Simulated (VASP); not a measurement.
A run of VASP 6.6.1 is set up as follows.

Contents of INCAR:

```
SYSTEM = SrPt
PREC = Accurate ; ENCUT = 520
EDIFF = 1E-6 ; ISMEAR = 0
SIGMA = 0.1 ; LREAL = .FALSE.
LASPH = .TRUE. ; NELM = 100
ALGO = Normal ; ISIF = 2
LWAVE = .FALSE. ; LCHARG = .FALSE.
GGA = PE ; NBANDS = 17
```

KPOINTS

```
regular mesh
0
G
  6 6 4
  0 0 0
```

File POSCAR:

```
SrPt
1.0
    3.3659201978      0.0000000000      0.0000000000
    0.0000000000      3.3659201978      0.0000000000
    0.0000000000      0.0000000000      4.3625970558
Sr Pt
1 1
Direct
    0.0000000000      0.0000000000      0.0000000000
    0.5000000000      0.5000000000      0.5000000000
```

Potentials or basis: VASP PAW PBE potentials, release 64 (Sr_sv, Pt).

Command:

```console
$ cat potpaw_PBE.64/Sr_sv/POTCAR potpaw_PBE.64/Pt/POTCAR > POTCAR
$ mpirun -np 1 vasp_std > vasp.out
```

(1) Predict the band gap on the k mesh.

(2) Predict the pressure.

## Answers

(1) none (metal or under the smearing width).

(2) -0.8 GPa.

Caveat: the k mesh is coarse (spacing up to 0.36 Å⁻¹), so the values aren't converged.

The PBE single point behind this (2 atoms in its input) took 23 s of wall time on one MPI rank of Intel Xeon Platinum 8559C (Emerald Rapids). The host was shared with other jobs.
